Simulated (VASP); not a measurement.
# Mg3Zn (Fm-3m) in VASP: notebook, part 2 of 2

VASP 6.6.1. Earlier steps stand in the parts before.

## 4. Single point, PBEsol

This run uses another cell than the first one, of 19.23 Å³/atom, 1.056 times its volume.

INCAR

```
SYSTEM = Mg3Zn
PREC = Accurate
ENCUT = 520
EDIFF = 1E-7
ISMEAR = 0
SIGMA = 0.1
LREAL = .FALSE.
LASPH = .TRUE.
NELM = 100
ALGO = Normal
ISIF = 2
LWAVE = .FALSE.
LCHARG = .TRUE.
GGA = PS
LELF = .TRUE.
LVHAR = .TRUE.
NBANDS = 17
```

KPOINTS

```
Automatic mesh
0
G
  6 6 6
  0 0 0
```

POSCAR

```
Mg3Zn
1.0
    0.0000000000      3.3755002801      3.3755002801
    3.3755002801      0.0000000000      3.3755002801
    3.3755002801      3.3755002801      0.0000000000
Mg Zn
3 1
Direct
    0.5000000000      0.5000000000      0.5000000000
    0.2500000000      0.2500000000      0.2500000000
    0.7500000000      0.7500000000      0.7500000000
    0.0000000000      0.0000000000      0.0000000000
```

Potentials or basis: VASP PAW PBE potentials, release 64 (Mg, Zn).

Command:

```console
$ cat potpaw_PBE.64/Mg/POTCAR potpaw_PBE.64/Zn/POTCAR > POTCAR
$ mpirun -np 1 vasp_std > vasp.out
```

OUTCAR:

```text
SYSTEM = Mg3Zn
   PREC = Accurate
   ENCUT = 520
   EDIFF = 1E-7
   ISMEAR = 0
   LREAL = .FALSE.
   LASPH = .TRUE.
   NELM = 100
   ISIF = 2
   GGA = PS

 ion  position               nearest neighbor table
   1  0.500  0.500  0.500-   2 2.92   3 2.92   2 2.92   2 2.92   2 2.92   3 2.92   3 2.92   3 2.92

   2  0.250  0.250  0.250-   1 2.92   4 2.92   4 2.92   4 2.92   4 2.92   1 2.92   1 2.92   1 2.92
                             3 3.38   3 3.38   3 3.38   3 3.38   3 3.38   3 3.38
   3  0.750  0.750  0.750-   1 2.92   4 2.92   1 2.92   1 2.92   1 2.92   4 2.92   4 2.92   4 2.92
                             2 3.38   2 3.38   2 3.38   2 3.38   2 3.38   2 3.38
   4  0.000  0.000  0.000-   2 2.92   3 2.92   3 2.92   3 2.92   3 2.92   2 2.92   2 2.92   2 2.92

  LATTYP: Found a face centered cubic cell.
 ALAT       =     6.7510005602

  Lattice vectors:

 A1 = (   0.0000000000,   3.3755002801,   3.3755002801)
 A2 = (   3.3755002801,   0.0000000000,   3.3755002801)
 A3 = (   3.3755002801,   3.3755002801,   0.0000000000)

Analysis of symmetry for initial positions (statically):
=====================================================================
 Subroutine PRICEL returns:
 Original cell was already a primitive cell.

 Routine SETGRP: Setting up the symmetry group for a
 face centered cubic supercell.

 Subroutine GETGRP returns: Found 48 space group operations
[... 9 lines left out ...]

 Routine SETGRP: Setting up the symmetry group for a
 face centered cubic supercell.

 Subroutine GETGRP returns: Found 48 space group operations
[... 11 lines left out ...]
                                     Primitive cell

  volume of cell :      76.9209

  direct lattice vectors                    reciprocal lattice vectors
     0.000000000  3.375500280  3.375500280    -0.148126191  0.148126191  0.148126191
     3.375500280  0.000000000  3.375500280     0.148126191 -0.148126191  0.148126191
     3.375500280  3.375500280  0.000000000     0.148126191  0.148126191 -0.148126191

  length of vectors
     4.773678276  4.773678276  4.773678276     0.256562089  0.256562089  0.256562089

  position of ions in fractional coordinates (direct lattice)
     0.500000000  0.500000000  0.500000000
     0.250000000  0.250000000  0.250000000
     0.750000000  0.750000000  0.750000000
     0.000000000  0.000000000  0.000000000

  ion indices of the primitive-cell ions
   primitive index   ion index
                 1           1
                 2           2
                 3           3
                 4           4

----------------------------------------------------------------------------------------

 KPOINTS: Automatic mesh

Automatic generation of k-mesh.
 Grid dimensions read from file:
 generate k-points for:    6    6    6

 Generating k-lattice:

  Cartesian coordinates                     Fractional coordinates (reciprocal lattice)
    -0.024687699  0.024687699  0.024687699     0.166666667  0.000000000  0.000000000
     0.024687699 -0.024687699  0.024687699     0.000000000  0.166666667  0.000000000
     0.024687699  0.024687699 -0.024687699     0.000000000  0.000000000  0.166666667

  Length of vectors
     0.042760348  0.042760348  0.042760348

  Shift w.r.t. Gamma in fractional coordinates (k-lattice)
     0.000000000  0.000000000  0.000000000

 Subroutine IBZKPT returns following result:
 ===========================================

 Found     16 irreducible k-points:

 Following reciprocal coordinates:
            Coordinates               Weight
  0.000000  0.000000  0.000000      1.000000
  0.166667  0.000000  0.000000      8.000000
  0.333333  0.000000  0.000000      8.000000
  0.500000  0.000000  0.000000      4.000000
  0.166667  0.166667  0.000000      6.000000
  0.333333  0.166667  0.000000     24.000000
[... 8 lines left out ...]
 -0.333333  0.333333  0.166667     24.000000
 -0.333333  0.500000  0.166667     12.000000
   k-points           NKPTS =     16   k-points in BZ     NKDIM =     16   number of bands    NBANDS=     17
   number of dos      NEDOS =    301   number of ions     NIONS =      4
   total plane-waves  NPLWV =  46656
   dimension x,y,z NGX =    36 NGY =   36 NGZ =   36
   dimension x,y,z NGXF=    72 NGYF=   72 NGZF=   72
   ions per type =               3   1
   NGX,Y,Z   is equivalent  to a cutoff of  12.54, 12.54, 12.54 a.u.
   NGXF,Y,Z  is equivalent  to a cutoff of  25.07, 25.07, 25.07 a.u.
 SYSTEM =  Mg3Zn
   PREC   = accura    normal or accurate (medium, high low for compatibility)
   ISTART =      0    job   : 0-new  1-cont  2-samecut
   ICHARG =      2    charge: 1-file 2-atom 10-const
   ISPIN  =      1    spin polarized calculation?
   LNONCOLLINEAR =      F non collinear calculations
   LSORBIT =      F    spin-orbit coupling
   LASPH  =      T    aspherical Exc in radial PAW
   ENCUT  =  520.0 eV  38.22 Ry    6.18 a.u.   8.88  8.88  8.88*2*pi/ulx,y,z
   NELM   =    100;   NELMIN=  2; NELMDL= -5     # of ELM steps
   EDIFF  = 0.1E-06   stopping-criterion for ELM
   LREAL  =      F    real-space projection
   EDIFFG = 0.1E-05   stopping-criterion for IOM
   NSW    =      0    number of steps for IOM
   IBRION =     -1    ionic relax: 0-MD 1-quasi-New 2-CG
   NFREE  =      0    steps in history (QN), initial steepest desc. (CG)
   ISIF   =      2    stress and relaxation
   ISYM   =      2    0-nonsym 1-usesym 2-fastsym
   POTIM  = 0.5000    time-step for ionic-motion
   TEBEG  =    0.0;   TEEND  =   0.0 temperature during run
   PSTRESS=    0.0 pullay stress
   NELECT =      18.0000    total number of electrons
   NUPDOWN=      -1.0000    fix difference up-down
   EMIN   =  10.00;   EMAX   =-10.00  energy-range for DOS
   EFERMI =   0.00;   METHOD = LEGACY
   ISMEAR =     0;   SIGMA  =   0.10  broadening in eV -4-tet -1-fermi 0-gaus
   EFERMI_NEDOS =   21; number of points for ismear=-14 and -15
   IALGO  =     38    algorithm
   IMIX   =      4    mixing-type and parameters
     AMIX     =   0.40;   BMIX     =  1.00
     AMIX_MAG =   1.60;   BMIX_MAG =  1.00
  volume/ion in A,a.u.               =      19.23       129.77
  Fermi-wavevector in a.u.,A,eV,Ry     =   1.008829  1.906410 13.847136  1.017736
  Thomas-Fermi vector in A             =   2.141720
   LORBIT       =      0    0 simple, 1 ext, 2 COOP (PROOUT), +10 PAW based schemes
   GGA     = PS    functional components
   LHFCALC =     F    Hartree Fock is set to
   AEXX    =    0.0000 exact exchange contribution
   IVDW    =     0    specifies the selected vdW correction
   LEPSILON=     F    determine dielectric tensor
   LRPA    =     F    only Hartree local field effects (RPA)
 non-spin polarized calculation
 Gauss-broadening in eV      SIGMA  =   0.10
  energy-cutoff  :      520.00
  volume of cell :       76.92
 maximum number of plane-waves:      2090
   NGX = 17   NGY = 17   NGZ = 17

 number of electron      17.9999995 magnetization

 Free energy of the ion-electron system (eV)
  ---------------------------------------------------
  ext. energy  EPLUGINS =         0.00000000
  ---------------------------------------------------
  free energy    TOTEN  =        -6.68998690 eV

  energy without entropy =       -6.68287365  energy(sigma->0) =       -6.68643027

 E-fermi :   3.1766     XC(G=0):  -9.4569

 val. band max:        2.9955977090   @ k =  -0.3333   0.1667   0.0000
 cond. band min:       3.1911353872   @ k =   0.3333   0.3333   0.0000
 fundamental gap:      0.1955376782
 Fermi energy:         3.1766239023

 k-point     1 :       0.0000    0.0000    0.0000
  band No.  band energies     occupation
      1      -4.9586      2.00000
      2      -4.1212      2.00000
      3      -4.1212      2.00000
      4      -4.1212      2.00000
      5      -4.0619      2.00000
      6      -4.0619      2.00000
[... 9 lines left out ...]
     16       7.3677      0.00000
     17       7.3748      0.00000

 k-point     2 :       0.1667    0.0000    0.0000
  band No.  band energies     occupation
      1      -4.6866      2.00000
      2      -4.1217      2.00000
      3      -4.1152      2.00000
      4      -4.1152      2.00000
      5      -4.0630      2.00000
      6      -4.0630      2.00000
[... 9 lines left out ...]
     16       7.2505      0.00000
     17       8.8968      0.00000
[... 261 lines left out ...]
 k-point    16 :      -0.3333    0.5000    0.1667
  band No.  band energies     occupation
      1      -4.1429      2.00000
      2      -4.1248      2.00000
      3      -4.0980      2.00000
      4      -4.0694      2.00000
      5      -4.0527      2.00000
      6      -1.7385      2.00000
[... 9 lines left out ...]
     16      11.3463      0.00000
     17      12.3354      0.00000

------------------------ aborting loop because EDIFF is reached ----------------------------------------

  FORCE on cell =-STRESS in cart. coord.  units (eV):
  Direction    XX          YY          ZZ          XY          YZ          ZX
  --------------------------------------------------------------------------------------
  -------------------------------------------------------------------------------------
  Total        0.3426266      0.3426266      0.3426266     -0.0000000     -0.0000000     -0.0000000
  in kB        7.1365326      7.1365326      7.1365326     -0.0000000     -0.0000000     -0.0000000
  external PRESSURE =       7.1365326 kB  Pullay stress =       0.0000000 kB

 VOLUME and BASIS-vectors are now :
 -----------------------------------------------------------------------------
  energy-cutoff  :      520.00
  volume of cell :       76.92
      direct lattice vectors                 reciprocal lattice vectors
     0.000000000  3.375500280  3.375500280    -0.148126191  0.148126191  0.148126191
     3.375500280  0.000000000  3.375500280     0.148126191 -0.148126191  0.148126191
     3.375500280  3.375500280  0.000000000     0.148126191  0.148126191 -0.148126191

 POSITION                                       TOTAL-FORCE (eV/Angst)
 -----------------------------------------------------------------------------------
      3.37550      3.37550      3.37550        -0.000000      0.000000     -0.000000
      1.68775      1.68775      1.68775         0.000000      0.000000      0.000000
      5.06325      5.06325      5.06325        -0.000000     -0.000000     -0.000000
      0.00000      0.00000      0.00000        -0.000000      0.000000     -0.000000
 -----------------------------------------------------------------------------------
    total drift:                               -0.000000      0.000000      0.000000

  FREE ENERGIE OF THE ION-ELECTRON SYSTEM (eV)
  ---------------------------------------------------
  free  energy   TOTEN  =        -6.6899868984 eV

  energy  without entropy=       -6.6828736481  energy(sigma->0) =       -6.68643027
```

stdout:

```text
POSCAR found type information on POSCAR MgZn
 POSCAR found :  2 types and       4 ions
 scaLAPACK will be used
 -----------------------------------------------------------------------------
|                                                                             |
|                                                                             |
|     You enforced a specific xc type in the INCAR file but a different       |
|     I HOPE YOU KNOW WHAT YOU ARE DOING!                                     |
|                                                                             |
 -----------------------------------------------------------------------------

 LDA part: xc-table for (Slater+PW92), standard interpolation
 POSCAR, INCAR and KPOINTS ok, starting setup
 FFT: planning ... GRIDC
 FFT: planning ... GRID_SOFT
 FFT: planning ... GRID
 WAVECAR not read
 entering main loop
```

Wall time 37 s (1 thread of Intel Xeon 8259CL, shared host); peak memory 0.2 GiB.

What came out:

| Quantity | Value |
| --- | --- |
| Free energy | -6.6900 eV |
| Pressure | 0.7 GPa |
| Band gap on the k mesh | zero (band 9 reaches 4.10 eV, above the bottom of band 10 at 1.69 eV) |

Caveat: the PAW data sets were made with another functional, which shifts forces and pressure a little.

## 5. Single point, PBEsol

This run uses another cell than the first one, of 19.74 Å³/atom, 1.083 times its volume.

INCAR

```
PREC     = Accurate       # precision mode
ENCUT    = 520            # plane-wave cutoff, eV
EDIFF    = 1E-6           # SCF threshold, eV
ISMEAR   = 0              # smearing method
SIGMA    = 0.1            # smearing width, eV
LREAL    = False          # projectors in reciprocal space
LASPH    = True           # aspherical terms in the spheres
NELM     = 100            # most SCF steps
ALGO     = Normal         # electronic algorithm
ISIF     = 2              # what is computed and relaxed
LWAVE    = False          # write WAVECAR
LCHARG   = False          # write CHGCAR
GGA      = PS             # functional
NBANDS   = 17             # bands
```

KPOINTS

```
regular mesh
0
Gamma
  6 6 6
```

POSCAR

```
Mg3Zn
1.0
    0.0000000000      3.4048539299      3.4048539299
    3.4048539299      0.0000000000      3.4048539299
    3.4048539299      3.4048539299      0.0000000000
Mg Zn
3 1
Direct
    0.5000000000      0.5000000000      0.5000000000
    0.2500000000      0.2500000000      0.2500000000
    0.7500000000      0.7500000000      0.7500000000
    0.0000000000      0.0000000000      0.0000000000
```

Command:

```console
$ cat potpaw_PBE.64/Mg/POTCAR potpaw_PBE.64/Zn/POTCAR > POTCAR
$ mpirun -np 1 vasp_std > vasp.out
```

It took 32 s on 1 thread of Intel Xeon 8259CL, shared host; peak memory 0.2 GiB.

It converged, with:

```yaml
Free_energy: -6.6915 eV
Pressure: -0.5 GPa
Band_gap_on_the_k_mesh: zero (band 9 reaches 3.96 eV, above the bottom of band 10 at 1.53 eV)
```

Levels at points of the mesh, in eV from the Fermi level:
| k point | band 7 | band 8 | band 9 | band 10 | band 11 | band 12 |
| --- | --- | --- | --- | --- | --- | --- |
| (0.00, 0.00, 0.00) | 0.96 | 0.96 | 0.96 | 1.81 | 1.81 | 1.81 |
| (0.50, 0.00, 0.00) | -5.23 | 0.27 | 0.27 | 0.94 | 0.94 | 1.29 |
| (0.50, 0.50, 0.00) | -4.44 | -1.79 | -1.79 | -1.48 | -0.32 | 6.63 |

Caveat: the PAW data sets were made with another functional, which shifts forces and pressure a little.

## 6. Summary

| cell | gap on the mesh (eV) | pressure (GPa) |
| --- | --- | --- |
| a = 4.688 Å, angles 60.0°, 4 atoms | none | 3.6 |
| a = 4.731 Å, angles 60.0°, 4 atoms | none | 2.1 |
| a = 4.774 Å, angles 60.0°, 4 atoms | none | 0.7 |
| a = 4.815 Å, angles 60.0°, 4 atoms | none | -0.5 |

Alike in all rows: task single point; level PBEsol; potentials or basis VASP PAW PBE potentials, release 64 (Mg, Zn); no spin polarisation; k mesh 6 × 6 × 6; cutoff (eV) 520; smearing gaussian 0.1 eV.

Caveats: the PAW data sets were made with another functional, which shifts forces and pressure a little.

Absolute energies hang on the potentials; compare differences alone.
